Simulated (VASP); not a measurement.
# Pt2W (Immm) in VASP: a series of runs, part 2 of 2

VASP 6.6.1. The steps go on from the part before.

## 4. Single point, LDA

This run uses another cell than the first one, of 14.91 Å³/atom.

File INCAR:

```
PREC     = Accurate       # precision mode
ENCUT    = 520            # plane-wave cutoff, eV
EDIFF    = 1E-6           # SCF threshold, eV
ISMEAR   = -1             # smearing method
SIGMA    = 0.05           # smearing width, eV
LREAL    = False          # projectors in reciprocal space
LASPH    = True           # aspherical terms in the spheres
NELM     = 60             # most SCF steps
ALGO     = Fast           # electronic algorithm
ISIF     = 2              # what is computed and relaxed
LWAVE    = False          # write WAVECAR
LCHARG   = False          # write CHGCAR
GGA      = CA             # functional
NBANDS   = 24             # bands
```

File KPOINTS:

```
regular mesh
0
Gamma
  12 12 12
```

File POSCAR:

```
Pt2W
1.0
   -1.3770614982      1.9688992134      4.1253877181
    1.3770614982     -1.9688992134      4.1253877181
    1.3770614982      1.9688992134     -4.1253877181
Pt W
2 1
Direct
    0.3367753000      0.3367753000      0.0000000000
    0.6632247000      0.6632247000      0.0000000000
    0.0000000000      0.0000000000      0.0000000000
```

Potentials or basis: VASP PAW LDA potentials, release 64 (Pt, W_sv).

Command:

```sh
> cat potpaw_LDA.64/Pt/POTCAR potpaw_LDA.64/W_sv/POTCAR > POTCAR
> mpirun -np 1 vasp_std > vasp.out
```

OUTCAR:

```text
PREC = Accurate
   ENCUT = 520
   EDIFF = 1E-6
   ISMEAR = -1
   LREAL = False
   LASPH = True
   NELM = 60
   ISIF = 2
   GGA = CA

 ion  position               nearest neighbor table
   1  0.337  0.337  0.000-   2 2.69   3 2.75   3 2.75   3 2.75   3 2.75   3 2.78   2 2.80   2 2.80
                             2 2.80   2 2.80
   2  0.663  0.663  0.000-   1 2.69   3 2.75   3 2.75   3 2.75   3 2.75   3 2.78   1 2.80   1 2.80
                             1 2.80   1 2.80
   3  0.000  0.000  0.000-   2 2.75   2 2.75   2 2.75   1 2.75   2 2.75   1 2.75   1 2.75   1 2.75
                             1 2.78   2 2.78

  LATTYP: Found a body centered orthorhombic cell.
 ALAT       =     2.7541229964
 B/A-ratio  =     1.4297830678
 C/A-ratio  =     2.9957904738

  Lattice vectors:

 A1 = (  -1.3770614982,   1.9688992134,   4.1253877181)
 A2 = (   1.3770614982,  -1.9688992134,   4.1253877181)
 A3 = (   1.3770614982,   1.9688992134,  -4.1253877181)

Analysis of symmetry for initial positions (statically):
=====================================================================
 Subroutine PRICEL returns:
 Original cell was already a primitive cell.

 Routine SETGRP: Setting up the symmetry group for a
 body centered orthorhombic supercell.

 Subroutine GETGRP returns: Found  8 space group operations
 (whereof  8 operations were pure point group operations)
 out of a pool of  8 trial point group operations.

The static configuration has the point symmetry D_2h.

Analysis of symmetry for dynamics (positions and initial velocities):
=====================================================================
 Subroutine PRICEL returns:
 Original cell was already a primitive cell.

 Routine SETGRP: Setting up the symmetry group for a
 body centered orthorhombic supercell.

 Subroutine GETGRP returns: Found  8 space group operations
 (whereof  8 operations were pure point group operations)
 out of a pool of  8 trial point group operations.

The dynamic configuration has the point symmetry D_2h.

 Subroutine INISYM returns: Found  8 space group operations
 (whereof  8 operations are pure point group operations),
 and found     1 'primitive' translations

----------------------------------------------------------------------------------------

                                     Primitive cell

  volume of cell :      44.7406

  direct lattice vectors                    reciprocal lattice vectors
    -1.377061498  1.968899213  4.125387718     0.000000000  0.253949007  0.121200729
     1.377061498 -1.968899213  4.125387718     0.363091990  0.000000000  0.121200729
     1.377061498  1.968899213 -4.125387718     0.363091990  0.253949007  0.000000000

  length of vectors
     4.774063919  4.774063919  4.774063919     0.281388903  0.382786377  0.443086776

  position of ions in fractional coordinates (direct lattice)
     0.336775300  0.336775300  0.000000000
     0.663224700  0.663224700  0.000000000
     0.000000000  0.000000000  0.000000000

  ion indices of the primitive-cell ions
   primitive index   ion index
                 1           1
                 2           2
                 3           3

----------------------------------------------------------------------------------------

 KPOINTS: regular mesh

Automatic generation of k-mesh.
 Grid dimensions read from file:
 generate k-points for:   12   12   12

 Generating k-lattice:

  Cartesian coordinates                     Fractional coordinates (reciprocal lattice)
     0.000000000  0.021162417  0.010100061     0.083333333  0.000000000 -0.000000000
     0.030257666  0.000000000  0.010100061     0.000000000  0.083333333  0.000000000
     0.030257666  0.021162417  0.000000000    -0.000000000  0.000000000  0.083333333

  Length of vectors
     0.023449075  0.031898865  0.036923898

  Shift w.r.t. Gamma in fractional coordinates (k-lattice)
     0.000000000  0.000000000  0.000000000

 Subroutine IBZKPT returns following result:
 ===========================================

 Found    280 irreducible k-points:

 Following reciprocal coordinates:
            Coordinates               Weight
  0.000000  0.000000  0.000000      1.000000
  0.083333  0.000000  0.000000      4.000000
  0.166667  0.000000  0.000000      4.000000
  0.250000  0.000000  0.000000      4.000000
  0.333333  0.000000  0.000000      4.000000
  0.416667  0.000000 -0.000000      4.000000
[... 16 lines left out ...]
  0.250000  0.166667 -0.000000      8.000000
  0.333333  0.166667  0.000000      8.000000
 [... further k-points ...]
   k-points           NKPTS =    280   k-points in BZ     NKDIM =    280   number of bands    NBANDS=     24
   number of dos      NEDOS =    301   number of ions     NIONS =      3
   total plane-waves  NPLWV =  46656
   dimension x,y,z NGX =    36 NGY =   36 NGZ =   36
   dimension x,y,z NGXF=    72 NGYF=   72 NGZF=   72
   ions per type =               2   1
   NGX,Y,Z   is equivalent  to a cutoff of  12.54, 12.54, 12.54 a.u.
   NGXF,Y,Z  is equivalent  to a cutoff of  25.07, 25.07, 25.07 a.u.
 SYSTEM =  unknown system
   PREC   = accura    normal or accurate (medium, high low for compatibility)
   ISTART =      0    job   : 0-new  1-cont  2-samecut
   ICHARG =      2    charge: 1-file 2-atom 10-const
   ISPIN  =      1    spin polarized calculation?
   LNONCOLLINEAR =      F non collinear calculations
   LSORBIT =      F    spin-orbit coupling
   LASPH  =      T    aspherical Exc in radial PAW
   ENCUT  =  520.0 eV  38.22 Ry    6.18 a.u.   8.88  8.88  8.88*2*pi/ulx,y,z
   NELM   =     60;   NELMIN=  2; NELMDL= -5     # of ELM steps
   EDIFF  = 0.1E-05   stopping-criterion for ELM
   LREAL  =      F    real-space projection
   EDIFFG = 0.1E-04   stopping-criterion for IOM
   NSW    =      0    number of steps for IOM
   IBRION =     -1    ionic relax: 0-MD 1-quasi-New 2-CG
   NFREE  =      0    steps in history (QN), initial steepest desc. (CG)
   ISIF   =      2    stress and relaxation
   ISYM   =      2    0-nonsym 1-usesym 2-fastsym
   POTIM  = 0.5000    time-step for ionic-motion
   TEBEG  =    0.0;   TEEND  =   0.0 temperature during run
   PSTRESS=    0.0 pullay stress
   NELECT =      34.0000    total number of electrons
   NUPDOWN=      -1.0000    fix difference up-down
   EMIN   =  10.00;   EMAX   =-10.00  energy-range for DOS
   EFERMI =   0.00;   METHOD = LEGACY
   ISMEAR =    -1;   SIGMA  =   0.05  broadening in eV -4-tet -1-fermi 0-gaus
   EFERMI_NEDOS =   21; number of points for ismear=-14 and -15
   IALGO  =     68    algorithm
   IMIX   =      4    mixing-type and parameters
     AMIX     =   0.40;   BMIX     =  1.00
     AMIX_MAG =   1.60;   BMIX_MAG =  1.00
  volume/ion in A,a.u.               =      14.91       100.64
  Fermi-wavevector in a.u.,A,eV,Ry     =   1.493943  2.823142 30.366364  2.231865
  Thomas-Fermi vector in A             =   2.606279
   LORBIT       =      0    0 simple, 1 ext, 2 COOP (PROOUT), +10 PAW based schemes
   GGA     = CA    functional components
   LHFCALC =     F    Hartree Fock is set to
   AEXX    =    0.0000 exact exchange contribution
   IVDW    =     0    specifies the selected vdW correction
   LEPSILON=     F    determine dielectric tensor
   LRPA    =     F    only Hartree local field effects (RPA)
 non-spin polarized calculation
 RMM-DIIS sequential band-by-band and
  energy-cutoff  :      520.00
  volume of cell :       44.74
 maximum number of plane-waves:      1229
   NGX = 17   NGY = 17   NGZ = 17

 number of electron      33.9999999 magnetization

 Free energy of the ion-electron system (eV)
  ---------------------------------------------------
  ext. energy  EPLUGINS =         0.00000000
  ---------------------------------------------------
  free energy    TOTEN  =       -30.26648701 eV

  energy without entropy =      -30.25440760  energy(sigma->0) =      -30.26044730

 E-fermi :  12.0972     XC(G=0): -13.9040

 val. band max:       12.0966572208   @ k =  -0.3333   0.4167   0.0833
 cond. band min:      12.0995380618   @ k =   0.5000   0.1667   0.0833
 fundamental gap:      0.0028808411
 Fermi energy:        12.0971617895

 k-point     1 :       0.0000    0.0000    0.0000
  band No.  band energies     occupation
      1     -62.1053      2.00000
      2     -26.6323      2.00000
      3     -26.5840      2.00000
      4     -26.0303      2.00000
      5       1.4165      2.00000
      6       5.6141      2.00000
[... 637 lines left out ...]
     23      19.6444      0.00000
     24      23.3057      0.00000

 [... further k-points ...]

------------------------ aborting loop because EDIFF is reached ----------------------------------------

  FORCE on cell =-STRESS in cart. coord.  units (eV):
  Direction    XX          YY          ZZ          XY          YZ          ZX
  --------------------------------------------------------------------------------------
  -------------------------------------------------------------------------------------
  Total       -0.6544040     -1.0967566     -0.8830576     -0.0000000      0.0000000      0.0000000
  in kB      -23.4344594    -39.2752773    -31.6226346     -0.0000000      0.0000000      0.0000000
  external PRESSURE =     -31.4441238 kB  Pullay stress =       0.0000000 kB

 VOLUME and BASIS-vectors are now :
 -----------------------------------------------------------------------------
  energy-cutoff  :      520.00
  volume of cell :       44.74
      direct lattice vectors                 reciprocal lattice vectors
    -1.377061498  1.968899213  4.125387718     0.000000000  0.253949007  0.121200729
     1.377061498 -1.968899213  4.125387718     0.363091990  0.000000000  0.121200729
     1.377061498  1.968899213 -4.125387718     0.363091990  0.253949007  0.000000000

 POSITION                                       TOTAL-FORCE (eV/Angst)
 -----------------------------------------------------------------------------------
      0.00000      0.00000      2.77866         0.000000     -0.000000     -0.023978
      0.00000      0.00000      5.47212        -0.000000      0.000000      0.023978
      0.00000      0.00000      0.00000        -0.000000      0.000000     -0.000000
 -----------------------------------------------------------------------------------
    total drift:                               -0.000000     -0.000000      0.000000

  FREE ENERGIE OF THE ION-ELECTRON SYSTEM (eV)
  ---------------------------------------------------
  free  energy   TOTEN  =       -30.2664870088 eV

  energy  without entropy=      -30.2544075995  energy(sigma->0) =      -30.26044730
```

Wall time 5.4 min (1 thread of Intel Xeon 6975P-C (Granite Rapids), shared host); peak memory 0.39 GiB.

Results:

```
Free energy            : -30.2665 eV
Pressure               : -3.1 GPa
Largest force          : 0.024 eV/Å
Band gap on the k mesh : zero (bands 17 and 18 overlap by 2.35 eV)
```

Forces on the atoms (eV/Å):
```
Pt   0.000  0.000 -0.024
Pt   0.000  0.000  0.024
W    0.000  0.000  0.000
```

Stress tensor (GPa, compression positive):
```
-2.34  0.00  0.00
 0.00 -3.93  0.00
 0.00  0.00 -3.16
```

Levels at points of the mesh, in eV from the Fermi level:
```tsv
k point	band 14	band 15	band 16	band 17	band 18	band 19	band 20	band 21
(0.00, 0.00, 0.00)	-2.56	-2.25	-2.20	-1.34	-0.83	1.45	2.58	4.03
(0.50, 0.00, 0.00)	-2.45	-2.28	-1.69	-1.12	-0.59	0.90	1.65	2.26
(0.00, 0.50, 0.00)	-1.73	0.13	0.46	0.77	1.62	1.71	1.97	2.46
(0.50, 0.50, 0.00)	-2.77	-0.67	-0.61	-0.47	0.64	1.25	3.20	4.99
(0.50, 0.50, 0.50)	-2.30	-2.11	-1.89	-1.01	1.59	1.84	1.89	2.38
```

Caveat: the cell stands under tension; spin-orbit coupling is left out, which moves the levels of the heavy elements.

## 5. Single point, LDA

This run uses another cell than the first one, of 15.22 Å³/atom.

File INCAR:

```
  ALGO = Fast
  EDIFF = 1E-6
  ENCUT = 520
  GGA = CA
  ISIF = 2
  ISMEAR = -1
  LASPH = T
  LCHARG = F
  LREAL = F
  LWAVE = F
  NBANDS = 24
  NELM = 100
  PREC = Accurate
  SIGMA = 0.05
```

File KPOINTS:

```
k-points
0
Gamma
  12 12 12
```

File POSCAR:

```
Pt2W
1.0
   -1.3863662500      1.9822029900      4.1532628050
    1.3863662500     -1.9822029900      4.1532628050
    1.3863662500      1.9822029900     -4.1532628050
Pt W
2 1
Direct
    0.3367753000      0.3367753000      0.0000000000
    0.6632247000      0.6632247000      0.0000000000
    0.0000000000      0.0000000000      0.0000000000
```

Command:

```sh
> cat potpaw_LDA.64/Pt/POTCAR potpaw_LDA.64/W_sv/POTCAR > POTCAR
> mpirun -np 1 vasp_std > vasp.out
```

Run time: 4.4 min. Hardware: 1 thread of Intel Xeon 6975P-C (Granite Rapids), shared host; peak memory 0.4 GiB.

The run converged. Its results:

| Item | Value |
| --- | --- |
| Free energy | -30.2312 eV |
| Pressure | -9.4 GPa |
| Largest force | 0.023 eV/Å |
| Band gap on the k mesh | zero (bands 17 and 18 overlap by 2.28 eV) |

Forces on the atoms (eV/Å):
```
Pt   0.000  0.000  0.023
Pt   0.000  0.000 -0.023
W    0.000  0.000  0.000
```

Stress tensor (GPa, compression positive):
```
 -8.49   0.00   0.00
  0.00 -10.21   0.00
  0.00   0.00  -9.47
```

Levels at points of the mesh, in eV from the Fermi level:
```csv
k point,band 13,band 14,band 15,band 16,band 17,band 18,band 19,band 20,band 21,band 22
"(0.00, 0.00, 0.00)",-3.13,-2.50,-2.19,-2.13,-1.31,-0.81,1.42,2.51,3.94,6.08
"(0.50, 0.00, 0.00)",-3.13,-2.37,-2.22,-1.66,-1.10,-0.56,0.88,1.60,2.20,2.60
"(0.00, 0.50, 0.00)",-2.09,-1.69,0.14,0.43,0.75,1.58,1.65,1.92,2.38,5.79
"(0.50, 0.50, 0.00)",-2.72,-2.69,-0.66,-0.58,-0.46,0.62,1.21,3.11,4.87,6.19
"(0.50, 0.50, 0.50)",-3.10,-2.24,-2.05,-1.85,-1.00,1.58,1.78,1.82,2.31,2.84
```

Caveat: the cell stands under tension; spin-orbit coupling is left out, which moves the levels of the heavy elements.

## 6. Summary

```tsv
cell	gap on the mesh (eV)	pressure (GPa)	largest force (eV/Å)
a = 4.708 Å, angles 146.5, 131.3, 60.4°, 3 atoms	none	12.1	0.13
a = 4.741 Å, angles 146.5, 131.3, 60.4°, 3 atoms	none	3.9	0.07
a = 4.774 Å, angles 146.5, 131.3, 60.4°, 3 atoms	none	-3.1	0.02
a = 4.806 Å, angles 146.5, 131.3, 60.4°, 3 atoms	none	-9.4	0.02
```

Alike in all rows: task single point; level LDA; potentials or basis VASP PAW LDA potentials, release 64 (Pt, W_sv); no spin polarisation; k mesh 12 × 12 × 12; cutoff (eV) 520; smearing fermi-dirac 0.05 eV.

Caveats: spin-orbit coupling is left out, which moves the levels of the heavy elements; the cell stands under pressure (at least some runs); the cell stands under tension (at least some runs).

Total energies depend on the potentials used, so only differences within one code and one set of settings carry meaning.
